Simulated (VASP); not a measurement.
# LiPb in VASP: further runs

Runs on LiPb. Level: LDA. Tasks: single point.

Program: VASP 6.6.1. These are calculated values, not measurements. Logs are shortened: lines on timing, memory, paths and dates and some standing lists are left out, and cuts for length are marked.

### 1 The cell of the first run

It takes space group Pm-3m (No. 221, cubic). Conventional cell: a = 3.450 Å, b = 3.450 Å, c = 3.450 Å, α = 90.00°, β = 90.00°, γ = 90.00°. Li (site symmetry m-3m) has 8 Pb at 2.99 Å and 6 Li at 3.45 Å within 3.9 Å. Pb (site symmetry m-3m) has 8 Li at 2.99 Å and 6 Pb at 3.45 Å within 3.9 Å.

### 2 Single point, LDA, non-collinear spin, zero start, spin-orbit coupling

Contents of INCAR:

```
  PREC = Accurate
  ENCUT = 520
  EDIFF = 1E-6
  ISMEAR = -1
  SIGMA = 0.05
  LREAL = False
  LASPH = True
  NELM = 150
  ALGO = Normal
  ISIF = 2
  LWAVE = False
  LCHARG = True
  MAGMOM = 0 0 0 0 0 0
  LORBIT = 11
  LSORBIT = True
  GGA_COMPAT = False
  LORBMOM = True
  GGA = CA
  LVHAR = True
  NBANDS = 29
```

Contents of KPOINTS:

```
Automatic mesh
0
Gamma
  6 6 6
```

Contents of POSCAR:

```
LiPb
1.0
    3.4501022700      0.0000000000      0.0000000000
    0.0000000000      3.4501022700      0.0000000000
    0.0000000000      0.0000000000      3.4501022700
Li Pb
1 1
Direct
    0.5000000000      0.5000000000      0.5000000000
    0.0000000000      0.0000000000      0.0000000000
```

Potentials or basis: VASP PAW LDA potentials, release 64 (Li_sv, Pb_d).

Command:

```
$ cat potpaw_LDA.64/Li_sv/POTCAR potpaw_LDA.64/Pb_d/POTCAR > POTCAR
$ mpirun -np 1 vasp_ncl > vasp.out
```

OUTCAR:

```text
PREC = Accurate
   ENCUT = 520
   EDIFF = 1E-6
   ISMEAR = -1
   LREAL = False
   LASPH = True
   NELM = 150
   ISIF = 2
   LORBIT = 11
   LSORBIT = True
   GGA = CA

 ion  position               nearest neighbor table
   1  0.500  0.500  0.500-   2 2.99   2 2.99   2 2.99   2 2.99   2 2.99   2 2.99   2 2.99   2 2.99

   2  0.000  0.000  0.000-   1 2.99   1 2.99   1 2.99   1 2.99   1 2.99   1 2.99   1 2.99   1 2.99

  LATTYP: Found a simple cubic cell.
 ALAT       =     3.4501022700

  Lattice vectors:

 A1 = (   3.4501022700,   0.0000000000,   0.0000000000)
 A2 = (   0.0000000000,   3.4501022700,   0.0000000000)
 A3 = (   0.0000000000,   0.0000000000,   3.4501022700)

Analysis of symmetry for initial positions (statically):
=====================================================================
 Subroutine PRICEL returns:
 Original cell was already a primitive cell.

 Routine SETGRP: Setting up the symmetry group for a
 simple cubic supercell.

 Subroutine GETGRP returns: Found 48 space group operations
 (whereof 48 operations were pure point group operations)
 out of a pool of 48 trial point group operations.

The static configuration has the point symmetry O_h .

Analysis of symmetry for dynamics (positions and initial velocities):
=====================================================================
 Subroutine PRICEL returns:
 Original cell was already a primitive cell.

 Routine SETGRP: Setting up the symmetry group for a
 simple cubic supercell.

 Subroutine GETGRP returns: Found 48 space group operations
 (whereof 48 operations were pure point group operations)
 out of a pool of 48 trial point group operations.

The dynamic configuration has the point symmetry O_h .

Analysis of structural, dynamic, and magnetic symmetry:
=====================================================================
 Subroutine PRICEL returns:
 Original cell was already a primitive cell.

 Routine SETGRP: Setting up the symmetry group for a
 simple cubic supercell.

 Subroutine GETGRP returns: Found 48 space group operations
 (whereof 48 operations were pure point group operations)
 out of a pool of 48 trial point group operations.

The overall configuration has the point symmetry O_h .

 Subroutine INISYM returns: Found 48 space group operations
 (whereof 48 operations are pure point group operations),
 and found     1 'primitive' translations

----------------------------------------------------------------------------------------

                                     Primitive cell

  volume of cell :      41.0673

  direct lattice vectors                    reciprocal lattice vectors
     3.450102270  0.000000000  0.000000000     0.289846480  0.000000000  0.000000000
     0.000000000  3.450102270  0.000000000     0.000000000  0.289846480  0.000000000
     0.000000000  0.000000000  3.450102270     0.000000000  0.000000000  0.289846480

  length of vectors
     3.450102270  3.450102270  3.450102270     0.289846480  0.289846480  0.289846480

  position of ions in fractional coordinates (direct lattice)
     0.500000000  0.500000000  0.500000000
     0.000000000  0.000000000  0.000000000

  ion indices of the primitive-cell ions
   primitive index   ion index
                 1           1
                 2           2

----------------------------------------------------------------------------------------

 KPOINTS: Automatic mesh

Automatic generation of k-mesh.
 Grid dimensions read from file:
 generate k-points for:    6    6    6

 Generating k-lattice:

  Cartesian coordinates                     Fractional coordinates (reciprocal lattice)
[... 88 lines left out ...]
 maximum number of plane-waves:      2282
 NGX is ok and might be reduce to    28
   NGX = 13   NGY = 13   NGZ = 13

 number of electron      17.0000000 magnetization       0.0000000      0.0000000      0.0000000

 number of electron      16.9999999 magnetization      -0.0000000      0.0000000      0.0000000

 number of electron      16.9999999 magnetization       0.0000000     -0.0000000     -0.0000000

 Free energy of the ion-electron system (eV)
  ---------------------------------------------------
  ext. energy  EPLUGINS =         0.00000000
  ---------------------------------------------------
  free energy    TOTEN  =        -7.59165673 eV

  energy without entropy =       -7.58335263  energy(sigma->0) =       -7.58750468

 E-fermi :   5.9077     XC(G=0): -10.0075

 val. band max:        5.8790098261   @ k =   0.1667   0.1667   0.1667
 cond. band min:       5.9094352366   @ k =   0.5000   0.5000   0.5000
 fundamental gap:      0.0304254106
 Fermi energy:         5.9077070892

 k-point     1 :       0.0000    0.0000    0.0000
  band No.  band energies     occupation
      1     -39.7065      1.00000
      2     -39.7065      1.00000
      3     -12.1062      1.00000
      4     -12.1062      1.00000
      5     -12.1062      1.00000
      6     -12.1062      1.00000
[... 629 lines left out ...]
     28      12.5785      0.00000
     29      27.2172      0.00000

------------------------ aborting loop because EDIFF is reached ----------------------------------------

  FORCE on cell =-STRESS in cart. coord.  units (eV):
  Direction    XX          YY          ZZ          XY          YZ          ZX
  --------------------------------------------------------------------------------------
  -------------------------------------------------------------------------------------
  Total        0.0840774      0.0840774      0.0840774      0.0000000      0.0000000      0.0000000
  in kB        3.2801525      3.2801525      3.2801525      0.0000000      0.0000000      0.0000000
  external PRESSURE =       3.2801525 kB  Pullay stress =       0.0000000 kB

 VOLUME and BASIS-vectors are now :
 -----------------------------------------------------------------------------
  energy-cutoff  :      520.00
  volume of cell :       41.07
      direct lattice vectors                 reciprocal lattice vectors
     3.450102270  0.000000000  0.000000000     0.289846480  0.000000000  0.000000000
     0.000000000  3.450102270  0.000000000     0.000000000  0.289846480  0.000000000
     0.000000000  0.000000000  3.450102270     0.000000000  0.000000000  0.289846480

 POSITION                                       TOTAL-FORCE (eV/Angst)
 -----------------------------------------------------------------------------------
      1.72505      1.72505      1.72505         0.000000      0.000000      0.000000
      0.00000      0.00000      0.00000         0.000000      0.000000      0.000000
 -----------------------------------------------------------------------------------
    total drift:                               -0.000000      0.000000      0.000000

  FREE ENERGIE OF THE ION-ELECTRON SYSTEM (eV)
  ---------------------------------------------------
  free  energy   TOTEN  =        -7.5916567291 eV

  energy  without entropy=       -7.5833526304  energy(sigma->0) =       -7.58750468

 orbital moment (x)

 # of ion     p       d       tot
 ----------------------------------------
  1        -0.000   0.000  -0.000
  2         0.000  -0.000   0.000
 ----------------------------------------
            0.000  -0.000   0.000

 orbital moment (y)

 # of ion     p       d       tot
 ----------------------------------------
  1         0.000   0.000   0.000
  2         0.000   0.000   0.000
 ----------------------------------------
            0.000   0.000   0.000

 orbital moment (z)

 # of ion     p       d       tot
 ----------------------------------------
  1         0.000   0.000   0.000
  2         0.000   0.000   0.000
 ----------------------------------------
            0.000   0.000   0.000

 Spin-Orbit-Coupling matrix elements

 Ion:    1  E_soc:     -0.0000080
 l=   1
     0.0000000    -0.0000013    -0.0000013
    -0.0000013     0.0000000    -0.0000013
    -0.0000013    -0.0000013     0.0000000
 l=   2
     0.0000000     0.0000000     0.0000000     0.0000000     0.0000000
     0.0000000     0.0000000     0.0000000     0.0000000     0.0000000
     0.0000000     0.0000000     0.0000000     0.0000000     0.0000000
     0.0000000     0.0000000     0.0000000     0.0000000     0.0000000
     0.0000000     0.0000000     0.0000000     0.0000000     0.0000000
 l=   3
     0.0000000     0.0000000     0.0000000     0.0000000     0.0000000     0.0000000     0.0000000
     0.0000000     0.0000000     0.0000000     0.0000000     0.0000000     0.0000000     0.0000000
     0.0000000     0.0000000     0.0000000     0.0000000     0.0000000     0.0000000     0.0000000
     0.0000000     0.0000000     0.0000000     0.0000000     0.0000000     0.0000000     0.0000000
     0.0000000     0.0000000     0.0000000     0.0000000     0.0000000     0.0000000     0.0000000
     0.0000000     0.0000000     0.0000000     0.0000000     0.0000000     0.0000000     0.0000000
     0.0000000     0.0000000     0.0000000     0.0000000     0.0000000     0.0000000     0.0000000

 Ion:    2  E_soc:     -1.2290065
 l=   1
     0.0000000    -0.1353958    -0.1353958
    -0.1353958     0.0000000    -0.1353958
    -0.1353958    -0.1353958     0.0000000
 l=   2
     0.0000000    -0.0140743     0.0000000    -0.0140743    -0.0553644
    -0.0140743     0.0000000    -0.0415233    -0.0140743    -0.0138411
     0.0000000    -0.0415233     0.0000000    -0.0415233     0.0000000
    -0.0140743    -0.0140743    -0.0415233     0.0000000    -0.0138411
    -0.0553644    -0.0138411     0.0000000    -0.0138411     0.0000000
 l=   3
     0.0000000     0.0000000     0.0000000     0.0000000     0.0000000     0.0000000     0.0000000
     0.0000000     0.0000000     0.0000000     0.0000000     0.0000000     0.0000000     0.0000000
     0.0000000     0.0000000     0.0000000     0.0000000     0.0000000     0.0000000     0.0000000
     0.0000000     0.0000000     0.0000000     0.0000000     0.0000000     0.0000000     0.0000000
     0.0000000     0.0000000     0.0000000     0.0000000     0.0000000     0.0000000     0.0000000
     0.0000000     0.0000000     0.0000000     0.0000000     0.0000000     0.0000000     0.0000000
     0.0000000     0.0000000     0.0000000     0.0000000     0.0000000     0.0000000     0.0000000

 total charge

# of ion       s       p       d       tot
------------------------------------------
    1        2.018   0.069   0.000   2.088
    2        1.342   0.953   9.793  12.089
--------------------------------------------------
tot          3.361   1.023   9.793  14.177

 magnetization (x)

# of ion       s       p       d       tot
------------------------------------------
    1       -0.000   0.000   0.000  -0.000
    2        0.000   0.000  -0.000   0.000
--------------------------------------------------
tot          0.000   0.000  -0.000  -0.000

 magnetization (y)

# of ion       s       p       d       tot
------------------------------------------
    1        0.000  -0.000   0.000  -0.000
    2        0.000  -0.000  -0.000   0.000
--------------------------------------------------
tot          0.000  -0.000  -0.000   0.000

 magnetization (z)

# of ion       s       p       d       tot
------------------------------------------
    1       -0.000   0.000   0.000   0.000
    2        0.000   0.000   0.000   0.000
--------------------------------------------------
tot          0.000   0.000   0.000   0.000
```

Wall time 45 s (1 thread of Intel Xeon Platinum 8259CL at 2.50GHz (Skylake/Cascade Lake), shared host); peak memory 0.22 GiB.

Results:

```
Free energy                                           : -7.5917 eV
Net moment                                            : 0.00 μB per cell
Valence electrons inside the program's atomic spheres : Li 2.09; Pb 12.09
```

Moments on the atoms (μB; x, y, z):
```
Li  0.00 0.00 0.00
Pb  0.00 0.00 0.00
```

Caveat: the cutoff is under 1.25 times the usual one of these potentials, so pressure, stress and relaxed cells hold a basis-set (Pulay) error.

### 3 Single point, LDA, non-collinear spin, zero start, spin-orbit coupling

This run uses another cell than the first one, of 21.84 Å³/atom.

Contents of INCAR:

```
SYSTEM = LiPb
  PREC = Accurate
  ENCUT = 520
  EDIFF = 1E-7
  ISMEAR = -1
  SIGMA = 0.05
  LREAL = .False.
  LASPH = .True.
  NELM = 150
  ALGO = Normal
  ISIF = 2
  LWAVE = .False.
  LCHARG = .False.
  LNONCOLLINEAR = .True.
  MAGMOM = 0 0 0 0 0 0
  LORBIT = 11
  LSORBIT = .True.
  GGA_COMPAT = .False.
  LORBMOM = .True.
  NBANDS = 29
```

Contents of KPOINTS:

```
regular mesh
0
Gamma
  6 6 6
  0 0 0
```

Contents of POSCAR:

```
LiPb
1.0
    3.4536051400      0.0000000000      0.0000000000
    0.0000000000      3.4536051400      0.0000000000
    0.0000000000      0.0000000000      3.6628800000
Li Pb
1 1
Direct
    0.5000000000      0.5000000000      0.5000000000
    0.0000000000      0.0000000000      0.0000000000
```

Potentials or basis: VASP PAW LDA potentials, release 64 (Li_sv, Pb_d).

Command:

```
$ cat potpaw_LDA.64/Li_sv/POTCAR potpaw_LDA.64/Pb_d/POTCAR > POTCAR
$ mpirun -np 1 vasp_ncl > vasp.out
```

Run time: 83 s. Hardware: 1 thread of Intel Xeon Platinum 8259CL at 2.50GHz (Skylake/Cascade Lake), shared host; peak memory 0.25 GiB.

Results (log left out):

```
Free energy                                           : -7.5845 eV
Net moment                                            : 0.00 μB per cell
Valence electrons inside the program's atomic spheres : Li 2.08; Pb 12.06
```

Moments on the atoms (μB; x, y, z):
```
Li  0.00 0.00 0.00
Pb  0.00 0.00 0.00
```

Caveat: the cutoff is under 1.25 times the usual one of these potentials, so pressure, stress and relaxed cells hold a basis-set (Pulay) error.
